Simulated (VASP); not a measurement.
Here is a VASP 6.6.1 calculation.

The input INCAR:

```
SYSTEM = BN
PREC = Accurate
ENCUT = 520
EDIFF = 1E-6
ISMEAR = 0
SIGMA = 0.01
LREAL = Auto
LASPH = .TRUE.
NELM = 120
ALGO = Normal
ISIF = 2
LWAVE = .FALSE.
LCHARG = .FALSE.
GGA = PE
NBANDS = 91
GGA_COMPAT = .FALSE.
```

Contents of KPOINTS:

```
Automatic mesh
0
Gamma
  1 1 1
  0.25 0.25 0.25
```

File POSCAR:

```
BN
1.0
    7.4650312800      0.0000000000      0.0000000000
   -3.7325156400      6.4649067300      0.0000000000
    0.0000000000      0.0000000000      6.4954828800
B N
17 17
Direct
    0.1152532431      0.2214421614      0.2507878424
    0.2318966492      0.1027831732      0.7509812465
    0.1149827889      0.5543062846      0.2507973983
    0.2321478233      0.4436471764      0.7504494482
    0.1148322547      0.8877400741      0.2505726830
    0.2129572130      0.7665226263      0.7502999707
    0.4487218058      0.2218104230      0.2508149798
    0.5313557066      0.1055568519      0.7507555811
    0.4487308973      0.5544118099      0.2508323288
    0.4485307752      0.8877959922      0.2508092455
    0.5597550963      0.7844314476      0.7503443813
    0.7817616364      0.2214008804      0.2510959633
    0.8901476257      0.1191149272      0.7510812508
    0.7811494006      0.5543782678      0.2507536369
    0.8722470664      0.4413681141      0.7509210682
    0.7816688183      0.8877860330      0.2508697257
    0.8803988357      0.7795453005      0.7513887324
    0.1236508644      0.2201356253      0.7508200830
    0.2258071972      0.1103844123      0.2504429790
    0.1044232005      0.5463493469      0.7501357842
    0.2258166374      0.4437363737      0.2507497785
    0.1072277426      0.8828942426      0.7507341131
    0.2258055908      0.7770780887      0.2506498664
    0.5591098663      0.1104676519      0.2510757684
    0.4518644717      0.5706843061      0.7493489992
    0.5590121069      0.4436850127      0.2508075103
    0.4363480593      0.8865513441      0.7501932443
    0.5592937885      0.7772778639      0.2508286849
    0.7611234418      0.2199870148      0.7511038109
    0.8926152389      0.1106679289      0.2511571881
    0.7728273424      0.5640202031      0.7524149420
    0.8923805912      0.4437977822      0.2509087770
    0.7814783681      0.9008194045      0.7511551052
    0.8924446910      0.7772220346      0.2505900486
```

Potentials or basis: VASP PAW PBE potentials, release 64 (B, N).

Run with:

```sh
$ cat potpaw_PBE.64/B/POTCAR potpaw_PBE.64/N/POTCAR > POTCAR
$ mpirun -np 1 vasp_std > vasp.out
```

(1) What does it give for the pressure?

(2) Predict the largest force.

(3) What does it give for the band gap on the k mesh?

Answers

(1) 3.8 GPa.

(2) 0.498 eV/Å.

(3) 0.57 eV.

Caveat: the k points lie up to 0.97 Å⁻¹ apart.

Time and hardware: the PBE single point behind this (34 atoms in its input) needed 3.8 min on one MPI rank of Intel Xeon 6975P-C (Granite Rapids). The host was shared, so the time is rough.
